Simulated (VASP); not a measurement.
# In3Bi (Pm-3m) in VASP: further runs

The runs below take In3Bi through single point, with PBEsol+D3(BJ), LDA, PBEsol.

All numbers are computed with VASP 6.6.1; they aren't measurements. Logs are shortened: lines on timing, memory, paths and dates and some standing lists are left out, and cuts for length are marked.

## Step 1: The cell of the first run

Symmetry: Pm-3m, No. 221, cubic system. The conventional cell has a = 4.716 Å, b = 4.716 Å, c = 4.716 Å, α = 90.00°, β = 90.00°, γ = 90.00°. In (site symmetry 4/mmm) has 8 In at 3.33 Å and 4 Bi at 3.33 Å within 4.4 Å. Bi (site symmetry m-3m) has 12 In at 3.33 Å within 4.4 Å.

## Step 2: Single point, PBEsol+D3(BJ)

File INCAR:

```
ALGO = Normal
EDIFF = 1E-7
ENCUT = 520
GGA = PS
ISIF = 2
ISMEAR = -1
IVDW = 12
LASPH = True
LCHARG = False
LREAL = False
LWAVE = False
NBANDS = 35
NELM = 100
PREC = Accurate
SIGMA = 0.1
```

File KPOINTS:

```
k-points
0
Gamma
  5 5 5
```

File POSCAR:

```
In3Bi
1.0
    4.7157013521      0.0000000000      0.0000000000
    0.0000000000      4.7157013521      0.0000000000
    0.0000000000      0.0000000000      4.7157013521
In Bi
3 1
Direct
    0.0000000000      0.5000000000      0.5000000000
    0.5000000000      0.0000000000      0.5000000000
    0.5000000000      0.5000000000      0.0000000000
    0.0000000000      0.0000000000      0.0000000000
```

Potentials or basis: VASP PAW PBE potentials, release 64 (In_d, Bi_d).

Command:

```console
$ cat potpaw_PBE.64/In_d/POTCAR potpaw_PBE.64/Bi_d/POTCAR > POTCAR
$ mpirun -np 1 vasp_std > vasp.out
```

OUTCAR:

```text
EDIFF = 1E-7
   ENCUT = 520
   GGA = PS
   ISIF = 2
   ISMEAR = -1
   IVDW = 12
   LASPH = True
   LREAL = False
   NELM = 100
   PREC = Accurate
 IVDW          = 12

 ion  position               nearest neighbor table
   1  0.000  0.500  0.500-   2 3.33   3 3.33   4 3.33   3 3.33   4 3.33   2 3.33   4 3.33   4 3.33
                             2 3.33   3 3.33   3 3.33   2 3.33
   2  0.500  0.000  0.500-   1 3.33   3 3.33   4 3.33   3 3.33   4 3.33   1 3.33   3 3.33   3 3.33
                             1 3.33   4 3.33   4 3.33   1 3.33
   3  0.500  0.500  0.000-   1 3.33   2 3.33   4 3.33   1 3.33   2 3.33   2 3.33   4 3.33   2 3.33
                             1 3.33   4 3.33   1 3.33   4 3.33
   4  0.000  0.000  0.000-   1 3.33   2 3.33   3 3.33   1 3.33   2 3.33   1 3.33   3 3.33   1 3.33
                             2 3.33   3 3.33   2 3.33   3 3.33

  LATTYP: Found a simple cubic cell.
 ALAT       =     4.7157013521

  Lattice vectors:

 A1 = (   4.7157013521,   0.0000000000,   0.0000000000)
 A2 = (   0.0000000000,   4.7157013521,   0.0000000000)
 A3 = (   0.0000000000,   0.0000000000,   4.7157013521)

Analysis of symmetry for initial positions (statically):
=====================================================================
 Subroutine PRICEL returns:
 Original cell was already a primitive cell.

 Routine SETGRP: Setting up the symmetry group for a
 simple cubic supercell.

 Subroutine GETGRP returns: Found 48 space group operations
 (whereof 48 operations were pure point group operations)
 out of a pool of 48 trial point group operations.

The static configuration has the point symmetry O_h .

Analysis of symmetry for dynamics (positions and initial velocities):
=====================================================================
 Subroutine PRICEL returns:
 Original cell was already a primitive cell.

 Routine SETGRP: Setting up the symmetry group for a
 simple cubic supercell.

 Subroutine GETGRP returns: Found 48 space group operations
 (whereof 48 operations were pure point group operations)
 out of a pool of 48 trial point group operations.

The dynamic configuration has the point symmetry O_h .

 Subroutine INISYM returns: Found 48 space group operations
 (whereof 48 operations are pure point group operations),
 and found     1 'primitive' translations

----------------------------------------------------------------------------------------

                                     Primitive cell

  volume of cell :     104.8670

  direct lattice vectors                    reciprocal lattice vectors
     4.715701352  0.000000000  0.000000000     0.212057534  0.000000000  0.000000000
     0.000000000  4.715701352  0.000000000     0.000000000  0.212057534  0.000000000
     0.000000000  0.000000000  4.715701352     0.000000000  0.000000000  0.212057534

  length of vectors
     4.715701352  4.715701352  4.715701352     0.212057534  0.212057534  0.212057534

  position of ions in fractional coordinates (direct lattice)
     0.000000000  0.500000000  0.500000000
     0.500000000  0.000000000  0.500000000
     0.500000000  0.500000000  0.000000000
     0.000000000  0.000000000  0.000000000

  ion indices of the primitive-cell ions
   primitive index   ion index
                 1           1
                 2           2
                 3           3
                 4           4

----------------------------------------------------------------------------------------

 KPOINTS: k-points

Automatic generation of k-mesh.
 Grid dimensions read from file:
 generate k-points for:    5    5    5

 Generating k-lattice:

  Cartesian coordinates                     Fractional coordinates (reciprocal lattice)
     0.042411507  0.000000000  0.000000000     0.200000000  0.000000000  0.000000000
     0.000000000  0.042411507  0.000000000     0.000000000  0.200000000  0.000000000
     0.000000000  0.000000000  0.042411507     0.000000000  0.000000000  0.200000000

  Length of vectors
     0.042411507  0.042411507  0.042411507

  Shift w.r.t. Gamma in fractional coordinates (k-lattice)
     0.000000000  0.000000000  0.000000000

 Subroutine IBZKPT returns following result:
 ===========================================

 Found     10 irreducible k-points:

 Following reciprocal coordinates:
            Coordinates               Weight
  0.000000  0.000000  0.000000      1.000000
  0.200000  0.000000  0.000000      6.000000
  0.400000  0.000000  0.000000      6.000000
  0.200000  0.200000  0.000000     12.000000
  0.400000  0.200000  0.000000     24.000000
  0.400000  0.400000  0.000000     12.000000
  0.200000  0.200000  0.200000      8.000000
  0.400000  0.200000  0.200000     24.000000
  0.400000  0.400000  0.200000     24.000000
  0.400000  0.400000  0.400000      8.000000
   k-points           NKPTS =     10   k-points in BZ     NKDIM =     10   number of bands    NBANDS=     35
   number of dos      NEDOS =    301   number of ions     NIONS =      4
   total plane-waves  NPLWV =  46656
   dimension x,y,z NGX =    36 NGY =   36 NGZ =   36
   dimension x,y,z NGXF=    72 NGYF=   72 NGZF=   72
   ions per type =               3   1
   NGX,Y,Z   is equivalent  to a cutoff of  12.69, 12.69, 12.69 a.u.
   NGXF,Y,Z  is equivalent  to a cutoff of  25.38, 25.38, 25.38 a.u.
 SYSTEM =  unknown system
   PREC   = accura    normal or accurate (medium, high low for compatibility)
   ISTART =      0    job   : 0-new  1-cont  2-samecut
   ICHARG =      2    charge: 1-file 2-atom 10-const
   ISPIN  =      1    spin polarized calculation?
   LNONCOLLINEAR =      F non collinear calculations
   LSORBIT =      F    spin-orbit coupling
   LASPH  =      T    aspherical Exc in radial PAW
   ENCUT  =  520.0 eV  38.22 Ry    6.18 a.u.   8.77  8.77  8.77*2*pi/ulx,y,z
   NELM   =    100;   NELMIN=  2; NELMDL= -5     # of ELM steps
   EDIFF  = 0.1E-06   stopping-criterion for ELM
   LREAL  =      F    real-space projection
   EDIFFG = 0.1E-05   stopping-criterion for IOM
   NSW    =      0    number of steps for IOM
   IBRION =     -1    ionic relax: 0-MD 1-quasi-New 2-CG
   NFREE  =      0    steps in history (QN), initial steepest desc. (CG)
   ISIF   =      2    stress and relaxation
   ISYM   =      2    0-nonsym 1-usesym 2-fastsym
   POTIM  = 0.5000    time-step for ionic-motion
   TEBEG  =    0.0;   TEEND  =   0.0 temperature during run
   PSTRESS=    0.0 pullay stress
   NELECT =      54.0000    total number of electrons
   NUPDOWN=      -1.0000    fix difference up-down
   EMIN   =  10.00;   EMAX   =-10.00  energy-range for DOS
   EFERMI =   0.00;   METHOD = LEGACY
   ISMEAR =    -1;   SIGMA  =   0.10  broadening in eV -4-tet -1-fermi 0-gaus
   EFERMI_NEDOS =   21; number of points for ismear=-14 and -15
   IALGO  =     38    algorithm
   IMIX   =      4    mixing-type and parameters
     AMIX     =   0.40;   BMIX     =  1.00
     AMIX_MAG =   1.60;   BMIX_MAG =  1.00
  volume/ion in A,a.u.               =      26.22       176.92
  Fermi-wavevector in a.u.,A,eV,Ry     =   1.312179  2.479659 23.426702  1.721814
  Thomas-Fermi vector in A             =   2.442589
   LORBIT       =      0    0 simple, 1 ext, 2 COOP (PROOUT), +10 PAW based schemes
   GGA     = PS    functional components
   LHFCALC =     F    Hartree Fock is set to
   AEXX    =    0.0000 exact exchange contribution
   IVDW    =    12    specifies the selected vdW correction
   LEPSILON=     F    determine dielectric tensor
   LRPA    =     F    only Hartree local field effects (RPA)
 non-spin polarized calculation
  energy-cutoff  :      520.00
  volume of cell :      104.87
 maximum number of plane-waves:      2836
 NGX is ok and might be reduce to    36
   NGX = 17   NGY = 17   NGZ = 17

 number of electron      54.0000023 magnetization

 Free energy of the ion-electron system (eV)
  ---------------------------------------------------
  ext. energy  EPLUGINS =         0.00000000
  ---------------------------------------------------
  free energy    TOTEN  =       -13.09510967 eV

  energy without entropy =      -12.97783602  energy(sigma->0) =      -13.03647284

 E-fermi :   8.0603     XC(G=0): -10.6181

 val. band max:        8.0562600753   @ k =   0.4000   0.0000   0.0000
 cond. band min:       8.1107040084   @ k =   0.4000   0.2000   0.2000
 fundamental gap:      0.0544439330
 Fermi energy:         8.0603051212

 k-point     1 :       0.0000    0.0000    0.0000
  band No.  band energies     occupation
      1     -14.7804      2.00000
      2     -14.7804      2.00000
      3     -14.7791      2.00000
      4     -14.7791      2.00000
      5     -14.7791      2.00000
      6      -6.7237      2.00000
[... 27 lines left out ...]
     34      13.9843      0.00000
     35      14.8820      0.00000

 k-point     2 :       0.2000    0.0000    0.0000
  band No.  band energies     occupation
      1     -14.7800      2.00000
      2     -14.7790      2.00000
      3     -14.7790      2.00000
      4     -14.7790      2.00000
      5     -14.7778      2.00000
      6      -6.6848      2.00000
[... 27 lines left out ...]
     34      14.7227      0.00000
     35      15.2325      0.00000

 k-point     3 :       0.4000    0.0000    0.0000
  band No.  band energies     occupation
      1     -14.7793      2.00000
      2     -14.7788      2.00000
      3     -14.7788      2.00000
      4     -14.7788      2.00000
      5     -14.7734      2.00000
      6      -6.6722      2.00000
[... 27 lines left out ...]
     34      14.3816      0.00000
     35      14.4051      0.00000
[... 191 lines left out ...]
 k-point     9 :       0.4000    0.4000    0.2000
  band No.  band energies     occupation
      1     -14.7818      2.00000
      2     -14.7799      2.00000
      3     -14.7799      2.00000
      4     -14.7739      2.00000
      5     -14.7698      2.00000
      6      -6.6381      2.00000
[... 27 lines left out ...]
     34      13.8452      0.00000
     35      14.2691      0.00000

 k-point    10 :       0.4000    0.4000    0.4000
  band No.  band energies     occupation
      1     -14.7819      2.00000
      2     -14.7819      2.00000
      3     -14.7818      2.00000
      4     -14.7702      2.00000
      5     -14.7702      2.00000
      6      -6.7148      2.00000
[... 27 lines left out ...]
     34      15.2101      0.00000
     35      15.9897      0.00000

------------------------ aborting loop because EDIFF is reached ----------------------------------------

 Edisp (eV)   -1.67112

 E8    (eV) :    -1.2059

  FORCE on cell =-STRESS in cart. coord.  units (eV):
  Direction    XX          YY          ZZ          XY          YZ          ZX
  --------------------------------------------------------------------------------------
  -------------------------------------------------------------------------------------
  Total      -0.04734    -0.04734    -0.04734     0.00000     0.00000     0.00000
  in kB      -0.72327    -0.72327    -0.72327     0.00000     0.00000     0.00000
  external pressure =       -0.72 kB  Pullay stress =        0.00 kB

 VOLUME and BASIS-vectors are now :
 -----------------------------------------------------------------------------
  energy-cutoff  :      520.00
  volume of cell :      104.87
      direct lattice vectors                 reciprocal lattice vectors
     4.715701352  0.000000000  0.000000000     0.212057534  0.000000000  0.000000000
     0.000000000  4.715701352  0.000000000     0.000000000  0.212057534  0.000000000
     0.000000000  0.000000000  4.715701352     0.000000000  0.000000000  0.212057534

 POSITION                                       TOTAL-FORCE (eV/Angst)
 -----------------------------------------------------------------------------------
      0.00000      2.35785      2.35785         0.000000      0.000000      0.000000
      2.35785      0.00000      2.35785         0.000000      0.000000      0.000000
      2.35785      2.35785      0.00000         0.000000      0.000000      0.000000
      0.00000      0.00000      0.00000         0.000000      0.000000      0.000000
 -----------------------------------------------------------------------------------
    total drift:                                0.000000      0.000000      0.000000

  FREE ENERGIE OF THE ION-ELECTRON SYSTEM (eV)
  ---------------------------------------------------
  free  energy   TOTEN  =       -14.7662267906 eV

  energy  without entropy=      -14.6489531419  energy(sigma->0) =      -14.70758997
```

Run time: 42 s. Hardware: 1 thread of Intel Xeon 8259CL, shared host; peak memory 0.22 GiB.

What came out:

```
Free energy                : -14.7662 eV
Pressure                   : -0.1 GPa
Band gap on the k mesh     : zero (bands 27 and 28 overlap by 2.42 eV)
Dispersion energy per atom : -0.418 eV
```

Levels at points of the mesh, in eV from the Fermi level:
| k point | band 24 | band 25 | band 26 | band 27 | band 28 | band 29 | band 30 | band 31 |
| --- | --- | --- | --- | --- | --- | --- | --- | --- |
| (0.00, 0.00, 0.00) | -3.27 | -3.27 | -2.39 | -2.39 | 2.44 | 2.44 | 2.44 | 3.65 |

Caveat: the PAW data sets were made with another functional, which shifts forces and pressure a little; spin-orbit coupling is left out, which moves the levels of the heavy elements.

(Continued in part 2 of 2.)
